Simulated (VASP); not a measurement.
# CaAs2Pd2 (I4/mmm) in VASP: single point with r2SCAN

Aim: the single point of CaAs2Pd2 with r2SCAN.

All numbers are computed with VASP 6.6.1; they aren't measurements. Logs are shortened: lines on timing, memory, paths and dates and some standing lists are left out, and cuts for length are marked.

## Step 1: The cell of the first run

Symmetry: I4/mmm, No. 139, tetragonal system. Conventional cell: a = 4.136 Å, b = 4.136 Å, c = 10.062 Å, α = 90.00°, β = 90.00°, γ = 90.00°. Within 4.2 Å of Ca (site symmetry 4/mmm) lie 10 As at 3.15 to 3.86 Å and 8 Pd at 3.26 Å and 4 Ca at 4.14 Å. Within 3.2 Å of As (site symmetry 4mm) lie 1 As at 2.34 Å and 4 Pd at 2.47 Å and 4 Ca at 3.15 Å. Pd (site symmetry -4m2) has 4 As at 2.47 Å and 4 Pd at 2.92 Å and 4 Ca at 3.26 Å within 3.3 Å.

## Step 2: Single point, r2SCAN (17.22 Å³/atom)

The input, POSCAR:

```
CaAs2Pd2
1.0
   -2.0681899004      2.0681899004      5.0308656234
    2.0681899004     -2.0681899004      5.0308656234
    2.0681899004      2.0681899004     -5.0308656234
Ca As Pd
1 2 2
Direct
    0.0000000000      0.0000000000      0.0000000000
    0.3837126159      0.3837126159      0.0000000000
    0.6162873841      0.6162873841      0.0000000000
    0.7500000000      0.2500000000      0.5000000000
    0.2500000000      0.7500000000      0.5000000000
```

The input, INCAR.step1:

```
  ALGO = Normal
  EDIFF = 1E-4
  ENCUT = 520
  GGA = PE
  ISMEAR = 0
  LASPH = T
  LCHARG = F
  LREAL = F
  LWAVE = T
  NBANDS = 28
  NELM = 60
  PREC = Accurate
  SIGMA = 0.1
```

The input, INCAR.step2:

```
  ALGO = Normal
  EDIFF = 1E-6
  ENCUT = 520
  ISIF = 2
  ISMEAR = 0
  ISTART = 1
  LASPH = T
  LCHARG = F
  LMIXTAU = T
  LREAL = F
  LWAVE = F
  METAGGA = R2SCAN
  NBANDS = 28
  NELM = 60
  PREC = Accurate
  SIGMA = 0.1
```

The input, KPOINTS:

```
k-points
0
Gamma
  12 12 12
```

Potentials or basis: VASP PAW PBE potentials, release 64 (Ca_sv, As, Pd).

The run is started by

```
> cat potpaw_PBE.64/Ca_sv/POTCAR potpaw_PBE.64/As/POTCAR potpaw_PBE.64/Pd/POTCAR > POTCAR
> cp INCAR.step1 INCAR
> mpirun -np 1 vasp_std > vasp.out
> cp INCAR.step2 INCAR
> mpirun -np 1 vasp_std > vasp.out
```

OUTCAR:

```text
EDIFF = 1E-6
   ENCUT = 520
   ISIF = 2
   ISMEAR = 0
   ISTART = 1
   LASPH = T
   LREAL = F
   METAGGA = R2SCAN
   NELM = 60
   PREC = Accurate

 ion  position               nearest neighbor table
   1  0.000  0.000  0.000-   4 3.26   5 3.26   4 3.26   5 3.26   4 3.26   5 3.26   4 3.26   5 3.26

   2  0.384  0.384  0.000-   3 2.34   4 2.47   5 2.47   5 2.47   4 2.47
   3  0.616  0.616  0.000-   2 2.34   4 2.47   5 2.47   4 2.47   5 2.47
   4  0.750  0.250  0.500-   3 2.47   2 2.47   2 2.47   3 2.47   5 2.92   5 2.92   5 2.92   5 2.92
                             1 3.26   1 3.26   1 3.26   1 3.26
   5  0.250  0.750  0.500-   3 2.47   2 2.47   2 2.47   3 2.47   4 2.92   4 2.92   4 2.92   4 2.92
                             1 3.26   1 3.26   1 3.26   1 3.26

  LATTYP: Found a body centered tetragonal cell.
 ALAT       =     4.1363798008
 C/A-ratio  =     2.4324969494

  Lattice vectors:

 A1 = (  -2.0681899004,   2.0681899004,   5.0308656234)
 A2 = (   2.0681899004,  -2.0681899004,   5.0308656234)
 A3 = (   2.0681899004,   2.0681899004,  -5.0308656234)

Analysis of symmetry for initial positions (statically):
=====================================================================
 Subroutine PRICEL returns:
 Original cell was already a primitive cell.

 Routine SETGRP: Setting up the symmetry group for a
 body centered tetragonal supercell.

 Subroutine GETGRP returns: Found 16 space group operations
 (whereof 16 operations were pure point group operations)
 out of a pool of 16 trial point group operations.

The static configuration has the point symmetry D_4h.

Analysis of symmetry for dynamics (positions and initial velocities):
=====================================================================
 Subroutine PRICEL returns:
 Original cell was already a primitive cell.

 Routine SETGRP: Setting up the symmetry group for a
 body centered tetragonal supercell.

 Subroutine GETGRP returns: Found 16 space group operations
 (whereof 16 operations were pure point group operations)
 out of a pool of 16 trial point group operations.

The dynamic configuration has the point symmetry D_4h.

 Subroutine INISYM returns: Found 16 space group operations
 (whereof 16 operations are pure point group operations),
 and found     1 'primitive' translations

----------------------------------------------------------------------------------------

                                     Primitive cell

  volume of cell :      86.0763

  direct lattice vectors                    reciprocal lattice vectors
    -2.068189900  2.068189900  5.030865623     0.000000000  0.241757297  0.099386475
     2.068189900 -2.068189900  5.030865623     0.241757297  0.000000000  0.099386475
     2.068189900  2.068189900 -5.030865623     0.241757297  0.241757297  0.000000000

  length of vectors
     5.819315067  5.819315067  5.819315067     0.261389101  0.261389101  0.341896448

  position of ions in fractional coordinates (direct lattice)
     0.000000000  0.000000000  0.000000000
     0.383712616  0.383712616  0.000000000
     0.616287384  0.616287384  0.000000000
     0.750000000  0.250000000  0.500000000
     0.250000000  0.750000000  0.500000000

  ion indices of the primitive-cell ions
   primitive index   ion index
                 1           1
                 2           2
                 3           3
                 4           4
                 5           5

----------------------------------------------------------------------------------------

 KPOINTS: k-points

Automatic generation of k-mesh.
 Grid dimensions read from file:
 generate k-points for:   12   12   12

 Generating k-lattice:

  Cartesian coordinates                     Fractional coordinates (reciprocal lattice)
     0.000000000  0.020146441  0.008282206     0.083333333  0.000000000  0.000000000
     0.020146441  0.000000000  0.008282206     0.000000000  0.083333333  0.000000000
     0.020146441  0.020146441  0.000000000     0.000000000  0.000000000  0.083333333

  Length of vectors
     0.021782425  0.021782425  0.028491371

  Shift w.r.t. Gamma in fractional coordinates (k-lattice)
     0.000000000  0.000000000  0.000000000

 Subroutine IBZKPT returns following result:
 ===========================================

 Found    163 irreducible k-points:

 Following reciprocal coordinates:
            Coordinates               Weight
  0.000000  0.000000  0.000000      1.000000
  0.083333  0.000000 -0.000000      8.000000
  0.166667  0.000000  0.000000      8.000000
  0.250000  0.000000  0.000000      8.000000
  0.333333  0.000000  0.000000      8.000000
  0.416667  0.000000 -0.000000      8.000000
[... 16 lines left out ...]
  0.500000  0.166667  0.000000     16.000000
 -0.416667  0.166667  0.000000     16.000000
 [... further k-points ...]
   k-points           NKPTS =    163   k-points in BZ     NKDIM =    163   number of bands    NBANDS=     28
   number of dos      NEDOS =    301   number of ions     NIONS =      5
   total plane-waves  NPLWV = 110592
   dimension x,y,z NGX =    48 NGY =   48 NGZ =   48
   dimension x,y,z NGXF=    96 NGYF=   96 NGZF=   96
   ions per type =               1   2   2
   NGX,Y,Z   is equivalent  to a cutoff of  13.71, 13.71, 13.71 a.u.
   NGXF,Y,Z  is equivalent  to a cutoff of  27.43, 27.43, 27.43 a.u.
 SYSTEM =  unknown system
   PREC   = accura    normal or accurate (medium, high low for compatibility)
   ISTART =      1    job   : 0-new  1-cont  2-samecut
   ICHARG =      0    charge: 1-file 2-atom 10-const
   ISPIN  =      1    spin polarized calculation?
   LNONCOLLINEAR =      F non collinear calculations
   LSORBIT =      F    spin-orbit coupling
   LASPH  =      T    aspherical Exc in radial PAW
   ENCUT  =  520.0 eV  38.22 Ry    6.18 a.u.  10.82 10.82 10.82*2*pi/ulx,y,z
   NELM   =     60;   NELMIN=  2; NELMDL=  0     # of ELM steps
   EDIFF  = 0.1E-05   stopping-criterion for ELM
   LREAL  =      F    real-space projection
   EDIFFG = 0.1E-04   stopping-criterion for IOM
   NSW    =      0    number of steps for IOM
   IBRION =     -1    ionic relax: 0-MD 1-quasi-New 2-CG
   NFREE  =      0    steps in history (QN), initial steepest desc. (CG)
   ISIF   =      2    stress and relaxation
   ISYM   =      2    0-nonsym 1-usesym 2-fastsym
   POTIM  = 0.5000    time-step for ionic-motion
   TEBEG  =    0.0;   TEEND  =   0.0 temperature during run
   PSTRESS=    0.0 pullay stress
   NELECT =      40.0000    total number of electrons
   NUPDOWN=      -1.0000    fix difference up-down
   EMIN   =  10.00;   EMAX   =-10.00  energy-range for DOS
   EFERMI =   0.00;   METHOD = LEGACY
   ISMEAR =     0;   SIGMA  =   0.10  broadening in eV -4-tet -1-fermi 0-gaus
   EFERMI_NEDOS =   21; number of points for ismear=-14 and -15
   IALGO  =     38    algorithm
   IMIX   =      4    mixing-type and parameters
     AMIX     =   0.40;   BMIX     =  1.00
     AMIX_MAG =   1.60;   BMIX_MAG =  1.00
  volume/ion in A,a.u.               =      17.22       116.17
  Fermi-wavevector in a.u.,A,eV,Ry     =   1.268042  2.396252 21.877224  1.607931
  Thomas-Fermi vector in A             =   2.401158
   LORBIT       =      0    0 simple, 1 ext, 2 COOP (PROOUT), +10 PAW based schemes
   METAGGA = R2SCAN    functional components
   LHFCALC =     F    Hartree Fock is set to
   AEXX    =    0.0000 exact exchange contribution
   IVDW    =     0    specifies the selected vdW correction
   LEPSILON=     F    determine dielectric tensor
   LRPA    =     F    only Hartree local field effects (RPA)
 non-spin polarized calculation
 Gauss-broadening in eV      SIGMA  =   0.10
  energy-cutoff  :      520.00
  volume of cell :       86.08
 maximum number of plane-waves:      2347
 NGX is ok and might be reduce to    48
   NGX = 21   NGY = 21   NGZ = 21

 number of electron      40.0000003 magnetization

 Free energy of the ion-electron system (eV)
  ---------------------------------------------------
  ext. energy  EPLUGINS =         0.00000000
  ---------------------------------------------------
  free energy    TOTEN  =       -86.06606090 eV

  energy without entropy =      -86.05845715  energy(sigma->0) =      -86.06225903

 E-fermi :   8.0694     XC(G=0): -12.1369

 val. band max:        8.0523404730   @ k =  -0.0833   0.0833   0.0833
 cond. band min:       8.0778227924   @ k =   0.3333   0.1667   0.0833
 fundamental gap:      0.0254823194
 Fermi energy:         8.0694061196

 k-point     1 :       0.0000    0.0000    0.0000
  band No.  band energies     occupation
      1     -34.7105      2.00000
      2     -14.8860      2.00000
      3     -14.8860      2.00000
      4     -14.8799      2.00000
      5      -6.5156      2.00000
      6      -3.1994      2.00000
[... 20 lines left out ...]
     27      13.2500      0.00000
     28      13.6294      0.00000

 k-point     2 :       0.0833    0.0000   -0.0000
  band No.  band energies     occupation
      1     -34.7103      2.00000
      2     -14.8910      2.00000
      3     -14.8853      2.00000
      4     -14.8796      2.00000
      5      -6.4736      2.00000
      6      -3.2140      2.00000
[... 20 lines left out ...]
     27      13.4176      0.00000
     28      13.5585      0.00000

 k-point     3 :       0.1667    0.0000    0.0000
  band No.  band energies     occupation
      1     -34.7097      2.00000
      2     -14.9048      2.00000
      3     -14.8836      2.00000
      4     -14.8788      2.00000
      5      -6.3557      2.00000
      6      -3.2547      2.00000
[... 20 lines left out ...]
     27      13.3369      0.00000
     28      13.7633      0.00000

 k-point     4 :       0.2500    0.0000    0.0000
  band No.  band energies     occupation
      1     -34.7090      2.00000
      2     -14.9233      2.00000
      3     -14.8813      2.00000
      4     -14.8776      2.00000
      5      -6.1860      2.00000
      6      -3.3132      2.00000
[... 578 lines left out ...]
     27      13.0367      0.00000
     28      14.1248      0.00000

 k-point    23 :       0.5000    0.1667    0.0000
  band No.  band energies     occupation
      1     -34.7070      2.00000
      2     -14.9535      2.00000
      3     -14.8912      2.00000
      4     -14.8732      2.00000
      5      -5.7825      2.00000
      6      -3.3523      2.00000
[... 20 lines left out ...]
     27      12.9610      0.00000
     28      13.8888      0.00000

 k-point    24 :      -0.4167    0.1667    0.0000
  band No.  band energies     occupation
      1     -34.7072      2.00000
      2     -14.9492      2.00000
      3     -14.8921      2.00000
      4     -14.8731      2.00000
      5      -5.8546      2.00000
      6      -3.2756      2.00000
[... 20 lines left out ...]
     27      13.0765      0.00000
     28      13.6702      0.00000

 [... further k-points ...]

------------------------ aborting loop because EDIFF is reached ----------------------------------------

  FORCE on cell =-STRESS in cart. coord.  units (eV):
  Direction    XX          YY          ZZ          XY          YZ          ZX
  --------------------------------------------------------------------------------------
  -------------------------------------------------------------------------------------
  Total        6.4177577      6.4177577      6.4195964      0.0000000      0.0000000      0.0000000
  in kB      119.4566587    119.4566587    119.4908839      0.0000000      0.0000000      0.0000000
  external PRESSURE =     119.4680671 kB  Pullay stress =       0.0000000 kB

 VOLUME and BASIS-vectors are now :
 -----------------------------------------------------------------------------
  energy-cutoff  :      520.00
  volume of cell :       86.08
      direct lattice vectors                 reciprocal lattice vectors
    -2.068189900  2.068189900  5.030865623     0.000000000  0.241757297  0.099386475
     2.068189900 -2.068189900  5.030865623     0.241757297  0.000000000  0.099386475
     2.068189900  2.068189900 -5.030865623     0.241757297  0.241757297  0.000000000

 POSITION                                       TOTAL-FORCE (eV/Angst)
 -----------------------------------------------------------------------------------
      0.00000      0.00000      0.00000        -0.000000     -0.000000      0.000000
      0.00000      0.00000      3.86081         0.000000      0.000000     -0.028227
      0.00000      0.00000      6.20092        -0.000000     -0.000000      0.028227
      0.00000      2.06819      2.51543        -0.000000     -0.000000      0.000000
      2.06819      0.00000      2.51543        -0.000000     -0.000000      0.000000
 -----------------------------------------------------------------------------------
    total drift:                                0.000000     -0.000000      0.000000

  FREE ENERGIE OF THE ION-ELECTRON SYSTEM (eV)
  ---------------------------------------------------
  free  energy   TOTEN  =       -86.0660608967 eV

  energy  without entropy=      -86.0584571550  energy(sigma->0) =      -86.06225903
```

Wall time 74 min (1 thread of Intel Xeon 8259CL, shared host); peak memory 0.64 GiB.

Results:

* Free energy: -86.0661 eV
* Pressure: 11.9 GPa
* Largest force: 0.028 eV/Å
* Band gap on the k mesh: zero (bands 20 and 21 overlap by 2.34 eV)

Forces in eV/Å, atoms in the order of the input:
```
Ca   0.000  0.000  0.000
As   0.000  0.000 -0.028
As   0.000  0.000  0.028
Pd   0.000  0.000  0.000
Pd   0.000  0.000  0.000
```

Levels at points of the mesh, in eV from the Fermi level:
```csv
k point,band 17,band 18,band 19,band 20,band 21,band 22,band 23,band 24
"(0.00, 0.00, 0.00)",-1.49,-1.49,-1.38,0.26,0.26,0.70,2.37,3.72
"(0.50, 0.00, 0.00)",-3.38,-2.23,-0.86,0.41,1.57,1.75,3.22,3.56
"(0.50, 0.50, 0.00)",-2.86,-2.83,-1.72,-1.13,-0.65,1.41,4.11,4.51
"(0.50, 0.50, 0.50)",-1.94,-1.38,-0.89,1.28,1.62,2.74,2.86,2.86
```

Caveat: the cell stands under pressure; the PAW data sets were made with another functional, which shifts forces and pressure a little.

The gap in the log of VASP goes by the Fermi energy; the results here count the filled bands.